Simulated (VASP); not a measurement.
# Si₈C₈Cl: adsorption on a surface

Si₈C₈Cl, slab, 17 atoms in the cell. PBEsol; PAW potentials Si, C, Cl (PBE set).

Crystal: SiC, F-43m; Vacuum (Å): 16; k-point spacing in the plane (1/Å): 0.3; Face: (1 1 0); Atomic planes: 4; Dipole correction: yes; Starting cell: bulk cell relaxed first with the same functional; Adsorbate: Cl; Site: top; Surface cell: 2, 1; Vacuum around the gas molecule (Å): 10.

## Input

INCAR.step1:
```
SYSTEM = Si8C8Cl
ALGO     = Normal         ! electronic algorithm
EDIFF    = 1E-6           ! SCF threshold, eV
EDIFFG   = -0.01          ! ionic threshold
ENCUT    = 725            ! plane-wave cutoff, eV
GGA      = PS             ! functional
IBRION   = 2              ! ionic algorithm
ISMEAR   = 0              ! smearing method
ISYM     = 0            
LASPH    = .TRUE.         ! aspherical terms in the spheres
LCHARG   = .FALSE.        ! write CHGCAR
LREAL    = .FALSE.        ! projectors in reciprocal space
LWAVE    = .FALSE.        ! write WAVECAR
NELM     = 120            ! most SCF steps
NSW      = 40             ! ionic steps
PREC     = Accurate       ! precision mode
SIGMA    = 0.01           ! smearing width, eV
```

INCAR.step2, as INCAR.step1 but for:
```
- EDIFFG = -0.01
- IBRION = 2
- ISYM = 0
- LREAL = .FALSE.
- NSW = 40
- SIGMA = 0.01
+ AMIN = 0.01
+ DIPOL = 0.5 0.5 0.5
+ IDIPOL = 3
+ KPAR = 4
+ LDIPOL = .TRUE.
+ LREAL = Auto
+ LVACPOTAV = .TRUE.
+ LVHAR = .TRUE.
+ SIGMA = 0.02
```

INCAR.step3, as INCAR.step2 but for:
```
+ ISPIN = 2
+ MAGMOM = 0 0 0 0 0 0 0 0 0 0 0 0 0 0 0 0 1
```

KPOINTS.step1:
```
Automatic mesh
0
Gamma
  1 1 1
  0 0 0
```

KPOINTS.step2:
```
Automatic mesh
0
Gamma
  4 5 1
  0 0 0
```

POSCAR.step1:
```
Cl
1.0
   12.0000000000      0.0000000000      0.0000000000
    0.0000000000     12.3000000000      0.0000000000
    0.0000000000      0.0000000000     12.6000000000
Cl
2
Direct
    0.5000000000      0.5000000000      0.4206349207
    0.5000000000      0.5000000000      0.5793650793
```

POSCAR.step2:
```
SiC
1.0
    6.1631427048      0.0000000000      0.0000000000
    0.0000000000      4.3580000000      0.0000000000
    0.0000000000      0.0000000000     20.6223570272
Si C
8 8
Direct
    0.1250000000      0.2500000000      0.3879284986
    0.6250000000      0.2500000000      0.3879284986
    0.3750000000      0.7500000000      0.4626428329
    0.8750000000      0.7500000000      0.4626428329
    0.6250000000      0.2500000000      0.5373571671
    0.1250000000      0.2500000000      0.5373571671
    0.8750000000      0.7500000000      0.6120715014
    0.3750000000      0.7500000000      0.6120715014
    0.3750000000      0.0000000000      0.3879284986
    0.8750000000      0.0000000000      0.3879284986
    0.6250000000      0.5000000000      0.4626428329
    0.1250000000      0.5000000000      0.4626428329
    0.8750000000      0.0000000000      0.5373571671
    0.3750000000      0.0000000000      0.5373571671
    0.1250000000      0.5000000000      0.6120715014
    0.6250000000      0.5000000000      0.6120715014
```

POSCAR.step3:
```
Si8C8Cl
1.0
    6.1631427048      0.0000000000      0.0000000000
    0.0000000000      4.3580000000      0.0000000000
    0.0000000000      0.0000000000     22.7097570278
Si C Cl
8 8 1
Direct
    0.1250000000      0.2500000000      0.3522714924
    0.6250000000      0.2500000000      0.3522714924
    0.3750000000      0.7500000000      0.4201183511
    0.8750000000      0.7500000000      0.4201183511
    0.6250000000      0.2500000000      0.4879652097
    0.1250000000      0.2500000000      0.4879652097
    0.8750000000      0.7500000000      0.5558120684
    0.3750000000      0.7500000000      0.5558120684
    0.3750000000      0.0000000000      0.3522714924
    0.8750000000      0.0000000000      0.3522714924
    0.6250000000      0.5000000000      0.4201183511
    0.1250000000      0.5000000000      0.4201183511
    0.8750000000      0.0000000000      0.4879652097
    0.3750000000      0.0000000000      0.4879652097
    0.1250000000      0.5000000000      0.5558120684
    0.6250000000      0.5000000000      0.5558120684
    0.3750000000      0.7500000000      0.6477285076
```

Commands (each step's output is kept before the next begins):
```
cat potpaw_PBE.64/Cl/POTCAR > POTCAR
cp INCAR.step1 INCAR
cp KPOINTS.step1 KPOINTS
cp POSCAR.step1 POSCAR
mpirun -np 4 vasp_gam > vasp.out
cat potpaw_PBE.64/Si/POTCAR potpaw_PBE.64/C/POTCAR > POTCAR
rm WAVECAR CHG
cp INCAR.step2 INCAR
cp KPOINTS.step2 KPOINTS
cp POSCAR.step2 POSCAR
mpirun -np 4 vasp_std > vasp.out
cat potpaw_PBE.64/Si/POTCAR potpaw_PBE.64/C/POTCAR potpaw_PBE.64/Cl/POTCAR > POTCAR
rm WAVECAR CHG
cp INCAR.step3 INCAR
cp POSCAR.step3 POSCAR
mpirun -np 4 vasp_std > vasp.out
```

## Result

- Adsorption energy (eV per adsorbate): -1.63
- Height over the top plane (Å): 2.09
- Shortest bond to the surface (Å): 2.09
- Moved sideways (Å): 0.00

Limits: Cl on the (110) face, one per 2×1 surface cell, energies counted from the clean slab and half a Cl₂ molecule; the atoms keep their starting positions, so the number serves for convergence, not as the relaxed result.

VASP 6.6.1 took 2045 s on 4 cores (Intel Xeon Platinum 8259CL @ 2.50GHz (Skylake/Cascade Lake)), a shared host.
